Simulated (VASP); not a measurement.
# MnAu (Pm-3m) in VASP: a series of runs

The runs below take MnAu through relaxation of cell and atoms, single point, with PBEsol.

Program: VASP 6.6.1. These are calculated values, not measurements. Logs are shortened: lines on timing, memory, paths and dates and some standing lists are left out, and cuts for length are marked.

## Step 1: The cell of the first run

The structure is cubic, space group Pm-3m (No. 221). The conventional cell has a = 3.208 Å, b = 3.208 Å, c = 3.208 Å, α = 90.00°, β = 90.00°, γ = 90.00°. Mn (site symmetry m-3m) has 8 Au at 2.78 Å and 6 Mn at 3.21 Å within 3.7 Å. Au (site symmetry m-3m) has 8 Mn at 2.78 Å and 6 Au at 3.21 Å within 3.7 Å.

## Step 2: Relaxation of cell and atoms, PBEsol, collinear spin, ferromagnetic start

File INCAR:

```
SYSTEM = MnAu
ALGO = Fast ; EDIFF = 1E-7
EDIFFG = -0.005 ; ENCUT = 600
GGA = PS ; IBRION = 2
ISIF = 3 ; ISMEAR = 0
ISPIN = 2 ; LASPH = .TRUE.
LCHARG = .FALSE. ; LMAXMIX = 4
LORBIT = 11 ; LREAL = .FALSE.
LWAVE = .FALSE. ; MAGMOM = 4.28 0
NELM = 150 ; NSW = 100
PREC = Accurate ; SIGMA = 0.1
```

File KPOINTS:

```
k-points
0
G
  14 14 14
  0 0 0
```

File POSCAR:

```
MnAu
1.0
    3.2077580700      0.0000000000      0.0000000000
    0.0000000000      3.2077580700      0.0000000000
    0.0000000000      0.0000000000      3.2077580700
Mn Au
1 1
Direct
    0.5000000000      0.5000000000      0.5000000000
    0.0000000000      0.0000000000      0.0000000000
```

Potentials or basis: VASP PAW PBE potentials, release 64 (Mn_pv, Au).

The run is started by

```
> cat potpaw_PBE.64/Mn_pv/POTCAR potpaw_PBE.64/Au/POTCAR > POTCAR
> mpirun -np 1 vasp_std > vasp.out
```

OUTCAR:

```text
SYSTEM = MnAu
   EDIFF = 1E-7
   EDIFFG = -0.005
   ENCUT = 600
   GGA = PS
   IBRION = 2
   ISIF = 3
   ISMEAR = 0
   ISPIN = 2
   LASPH = .TRUE.
   LORBIT = 11
   LREAL = .FALSE.
   NELM = 150
   NSW = 100
   PREC = Accurate

 ion  position               nearest neighbor table
   1  0.500  0.500  0.500-   2 2.78   2 2.78   2 2.78   2 2.78   2 2.78   2 2.78   2 2.78   2 2.78

   2  0.000  0.000  0.000-   1 2.78   1 2.78   1 2.78   1 2.78   1 2.78   1 2.78   1 2.78   1 2.78

  LATTYP: Found a simple cubic cell.
 ALAT       =     3.2077580700

  Lattice vectors:

 A1 = (   3.2077580700,   0.0000000000,   0.0000000000)
 A2 = (   0.0000000000,   3.2077580700,   0.0000000000)
 A3 = (   0.0000000000,   0.0000000000,   3.2077580700)

Analysis of symmetry for initial positions (statically):
=====================================================================
 Subroutine PRICEL returns:
 Original cell was already a primitive cell.

 Routine SETGRP: Setting up the symmetry group for a
 simple cubic supercell.

 Subroutine GETGRP returns: Found 48 space group operations
 (whereof 48 operations were pure point group operations)
 out of a pool of 48 trial point group operations.

The static configuration has the point symmetry O_h .

Analysis of symmetry for dynamics (positions and initial velocities):
=====================================================================
 Subroutine PRICEL returns:
 Original cell was already a primitive cell.

 Routine SETGRP: Setting up the symmetry group for a
 simple cubic supercell.

 Subroutine GETGRP returns: Found 48 space group operations
 (whereof 48 operations were pure point group operations)
 out of a pool of 48 trial point group operations.

The dynamic configuration has the point symmetry O_h .

Analysis of structural, dynamic, and magnetic symmetry:
=====================================================================
 Subroutine PRICEL returns:
 Original cell was already a primitive cell.

 Routine SETGRP: Setting up the symmetry group for a
 simple cubic supercell.

 Subroutine GETGRP returns: Found 48 space group operations
 (whereof 48 operations were pure point group operations)
 out of a pool of 48 trial point group operations.

The overall configuration has the point symmetry O_h .

 Subroutine INISYM returns: Found 48 space group operations
 (whereof 48 operations are pure point group operations),
 and found     1 'primitive' translations

----------------------------------------------------------------------------------------

                                     Primitive cell

  volume of cell :      33.0069

  direct lattice vectors                    reciprocal lattice vectors
     3.207758070  0.000000000  0.000000000     0.311744208  0.000000000  0.000000000
     0.000000000  3.207758070  0.000000000     0.000000000  0.311744208  0.000000000
     0.000000000  0.000000000  3.207758070     0.000000000  0.000000000  0.311744208

  length of vectors
     3.207758070  3.207758070  3.207758070     0.311744208  0.311744208  0.311744208

  position of ions in fractional coordinates (direct lattice)
     0.500000000  0.500000000  0.500000000
     0.000000000  0.000000000  0.000000000

  ion indices of the primitive-cell ions
   primitive index   ion index
                 1           1
                 2           2

----------------------------------------------------------------------------------------

 KPOINTS: k-points

Automatic generation of k-mesh.
 Grid dimensions read from file:
 generate k-points for:   14   14   14

 Generating k-lattice:

  Cartesian coordinates                     Fractional coordinates (reciprocal lattice)
     0.022267443  0.000000000  0.000000000     0.071428571  0.000000000  0.000000000
     0.000000000  0.022267443  0.000000000     0.000000000  0.071428571  0.000000000
     0.000000000  0.000000000  0.022267443     0.000000000  0.000000000  0.071428571

  Length of vectors
     0.022267443  0.022267443  0.022267443

  Shift w.r.t. Gamma in fractional coordinates (k-lattice)
     0.000000000  0.000000000  0.000000000

 Subroutine IBZKPT returns following result:
 ===========================================

 Found    120 irreducible k-points:

 Following reciprocal coordinates:
            Coordinates               Weight
  0.000000  0.000000  0.000000      1.000000
  0.071429  0.000000  0.000000      6.000000
  0.142857  0.000000  0.000000      6.000000
  0.214286  0.000000  0.000000      6.000000
  0.285714  0.000000  0.000000      6.000000
  0.357143  0.000000  0.000000      6.000000
[... 16 lines left out ...]
  0.285714  0.214286  0.000000     24.000000
  0.357143  0.214286  0.000000     24.000000
 [... further k-points ...]
   k-points           NKPTS =    120   k-points in BZ     NKDIM =    120   number of bands    NBANDS=     18
   number of dos      NEDOS =    301   number of ions     NIONS =      2
   total plane-waves  NPLWV =  21952
   dimension x,y,z NGX =    28 NGY =   28 NGZ =   28
   dimension x,y,z NGXF=    56 NGYF=   56 NGZF=   56
   ions per type =               1   1
   NGX,Y,Z   is equivalent  to a cutoff of  14.51, 14.51, 14.51 a.u.
   NGXF,Y,Z  is equivalent  to a cutoff of  29.02, 29.02, 29.02 a.u.
 SYSTEM =  MnAu
   PREC   = accura    normal or accurate (medium, high low for compatibility)
   ISTART =      0    job   : 0-new  1-cont  2-samecut
   ICHARG =      2    charge: 1-file 2-atom 10-const
   ISPIN  =      2    spin polarized calculation?
   LNONCOLLINEAR =      F non collinear calculations
   LSORBIT =      F    spin-orbit coupling
   LASPH  =      T    aspherical Exc in radial PAW
   ENCUT  =  600.0 eV  44.10 Ry    6.64 a.u.   6.41  6.41  6.41*2*pi/ulx,y,z
   NELM   =    150;   NELMIN=  2; NELMDL= -5     # of ELM steps
   EDIFF  = 0.1E-06   stopping-criterion for ELM
   LREAL  =      F    real-space projection
   EDIFFG = -.5E-02   stopping-criterion for IOM
   NSW    =    100    number of steps for IOM
   IBRION =      2    ionic relax: 0-MD 1-quasi-New 2-CG
   NFREE  =      1    steps in history (QN), initial steepest desc. (CG)
   ISIF   =      3    stress and relaxation
   ISYM   =      2    0-nonsym 1-usesym 2-fastsym
   POTIM  = 0.5000    time-step for ionic-motion
   TEBEG  =    0.0;   TEEND  =   0.0 temperature during run
   PSTRESS=    0.0 pullay stress
   NELECT =      24.0000    total number of electrons
   NUPDOWN=      -1.0000    fix difference up-down
   EMIN   =  10.00;   EMAX   =-10.00  energy-range for DOS
   EFERMI =   0.00;   METHOD = LEGACY
   ISMEAR =     0;   SIGMA  =   0.10  broadening in eV -4-tet -1-fermi 0-gaus
   EFERMI_NEDOS =   21; number of points for ismear=-14 and -15
   IALGO  =     68    algorithm
   IMIX   =      4    mixing-type and parameters
     AMIX     =   0.40;   BMIX     =  1.00
     AMIX_MAG =   1.60;   BMIX_MAG =  1.00
  volume/ion in A,a.u.               =      16.50       111.37
  Fermi-wavevector in a.u.,A,eV,Ry     =   1.472121  2.781906 29.485751  2.167142
  Thomas-Fermi vector in A             =   2.587174
   LORBIT       =     11    0 simple, 1 ext, 2 COOP (PROOUT), +10 PAW based schemes
   GGA     = PS    functional components
   LHFCALC =     F    Hartree Fock is set to
   AEXX    =    0.0000 exact exchange contribution
   IVDW    =     0    specifies the selected vdW correction
   LEPSILON=     F    determine dielectric tensor
   LRPA    =     F    only Hartree local field effects (RPA)
 conjugate gradient relaxation of ions
 spin polarized calculation
 RMM-DIIS sequential band-by-band and
 Gauss-broadening in eV      SIGMA  =   0.10
  energy-cutoff  :      600.00
  volume of cell :       33.01
 maximum number of plane-waves:      1141
 NGX is ok and might be reduce to    28
   NGX = 13   NGY = 13   NGZ = 13

--------------------------------------- Ionic step        1  -------------------------------------------

 number of electron      23.9999986 magnetization       4.1283749

 Free energy of the ion-electron system (eV)
  ---------------------------------------------------
  ext. energy  EPLUGINS =         0.00000000
  ---------------------------------------------------
  free energy    TOTEN  =       -13.42856122 eV

  energy without entropy =      -13.42337105  energy(sigma->0) =      -13.42596613

------------------------ aborting loop because EDIFF is reached ----------------------------------------

  FORCE on cell =-STRESS in cart. coord.  units (eV):
  Direction    XX          YY          ZZ          XY          YZ          ZX
  --------------------------------------------------------------------------------------
  -------------------------------------------------------------------------------------
  Total       -1.1841158     -1.1841158     -1.1841158      0.0000000     -0.0000000      0.0000000
  in kB      -57.4777752    -57.4777752    -57.4777752      0.0000000     -0.0000000      0.0000000
  external PRESSURE =     -57.4777752 kB  Pullay stress =       0.0000000 kB

 VOLUME and BASIS-vectors are now :
 -----------------------------------------------------------------------------
  energy-cutoff  :      600.00
  volume of cell :       33.01
      direct lattice vectors                 reciprocal lattice vectors
     3.207758070  0.000000000  0.000000000     0.311744208  0.000000000  0.000000000
     0.000000000  3.207758070  0.000000000     0.000000000  0.311744208  0.000000000
     0.000000000  0.000000000  3.207758070     0.000000000  0.000000000  0.311744208
[... 37 lines left out ...]
 POSITION                                       TOTAL-FORCE (eV/Angst)
 -----------------------------------------------------------------------------------
      1.55807      1.55807      1.55807         0.000000     -0.000000     -0.000000
      0.00000      0.00000      0.00000        -0.000000      0.000000      0.000000
 -----------------------------------------------------------------------------------
    total drift:                                0.000000      0.000000      0.000000

  FREE ENERGIE OF THE ION-ELECTRON SYSTEM (eV)
  ---------------------------------------------------
  free  energy   TOTEN  =       -13.4398749502 eV

  energy  without entropy=      -13.4343634129  energy(sigma->0) =      -13.43711918

--------------------------------------- Ionic step        3  -------------------------------------------

 number of electron      24.0000003 magnetization       4.0300766

 Free energy of the ion-electron system (eV)
  ---------------------------------------------------
  ext. energy  EPLUGINS =         0.00000000
  ---------------------------------------------------
  free energy    TOTEN  =       -13.45915764 eV

  energy without entropy =      -13.45414801  energy(sigma->0) =      -13.45665282

 E-fermi :   8.9983     XC(G=0): -12.6422

 val. band max:        8.9910089712   @ k =   0.5000   0.2857   0.2857
 cond. band min:       9.0078390585   @ k =   0.4286   0.0714   0.0714
 fundamental gap:      0.0168300872
 Fermi energy:         8.9982839668

 spin component 1

 k-point     1 :       0.0000    0.0000    0.0000
  band No.  band energies     occupation
      1     -40.9767      1.00000
      2     -40.9767      1.00000
      3     -40.9767      1.00000
      4      -0.6956      1.00000
      5       2.3690      1.00000
      6       2.3690      1.00000
[... 10 lines left out ...]
     17      15.2981      0.00000
     18      21.2020      0.00000
[... 463 lines left out ...]
 k-point    24 :       0.3571    0.2143    0.0000
  band No.  band energies     occupation
      1     -41.0006      1.00000
      2     -40.9866      1.00000
      3     -40.9743      1.00000
      4       1.7207      1.00000
      5       2.9070      1.00000
      6       3.6549      1.00000
[... 10 lines left out ...]
     17      19.4703      0.00000
     18      20.0861      0.00000

 [... further k-points ...]

 spin component 2

 k-point     1 :       0.0000    0.0000    0.0000
  band No.  band energies     occupation
      1     -36.9649      1.00000
      2     -36.9649      1.00000
      3     -36.9649      1.00000
      4      -0.3154      1.00000
      5       2.7188      1.00000
      6       2.7188      1.00000
[... 10 lines left out ...]
     17      15.8226      0.00000
     18      22.3578      0.00000
[... 505 lines left out ...]
 POSITION                                       TOTAL-FORCE (eV/Angst)
 -----------------------------------------------------------------------------------
      1.57761      1.57761      1.57761         0.000000     -0.000000      0.000000
      0.00000      0.00000      0.00000        -0.000000      0.000000      0.000000
 -----------------------------------------------------------------------------------
    total drift:                                0.000000      0.000000      0.000000

  FREE ENERGIE OF THE ION-ELECTRON SYSTEM (eV)
  ---------------------------------------------------
  free  energy   TOTEN  =       -13.4591576367 eV

  energy  without entropy=      -13.4541480062  energy(sigma->0) =      -13.45665282

 reached required accuracy - stopping structural energy minimisation

 total charge

# of ion       s       p       d       tot
------------------------------------------
    1        0.284   6.228   4.954  11.467
    2        0.673   0.448   8.649   9.770
--------------------------------------------------
tot          0.958   6.677  13.603  21.237

 magnetization (x)

# of ion       s       p       d       tot
------------------------------------------
    1        0.021   0.020   3.762   3.802
    2       -0.052  -0.027   0.151   0.072
--------------------------------------------------
tot         -0.031  -0.008   3.913   3.875
```

Run time: 7.5 min. Hardware: 1 thread of Intel Xeon Platinum 8488C (Sapphire Rapids), shared host; peak memory 0.3 GiB.

Results:

```yaml
Free_energy: -13.4592 eV
Relaxed_volume: 15.71 Å³/atom
Relaxed_cell: a = 3.155 Å, b = 3.155 Å, c = 3.155 Å, α = 90.00°, β = 90.00°, γ = 90.00°
Space_group_after_relaxing_to_0.1_Å: Pm-3m (No. 221)
Energy_gained_by_relaxing: 15.3 meV/atom
Ionic_steps: 3
Pressure_after_relaxing: 0.0 GPa
Band_gap_on_the_k_mesh: zero (filled and empty bands overlap)
Net_moment: 4.03 μB per cell
Site_moments: Mn +3.80; Au +0.07 μB
Valence_electrons_inside_the_program's_atomic_spheres: Mn 11.47; Au 9.77
```

The path:
```csv
step,energy change (eV),largest force (eV/Å),pressure (GPa),volume (Å³)
1,0.0000,0.0000,-5.75,33.01
2,-0.0113,0.0000,5.61,30.26
3,-0.0306,0.0000,-0.03,31.41
```

Final structure:
```xyz
2
Lattice="3.1552 0.0000 0.0000 0.0000 3.1552 0.0000 0.0000 0.0000 3.1552" Properties=species:S:1:pos:R:3 pbc="T T T"
Mn    1.5776    1.5776    1.5776
Au    0.0000    0.0000    0.0000
```

Caveat: the PAW data sets were made with another functional, which shifts forces and pressure a little; spin-orbit coupling is left out, which moves the levels of the heavy elements.

(Continued in part 2 of 2.)
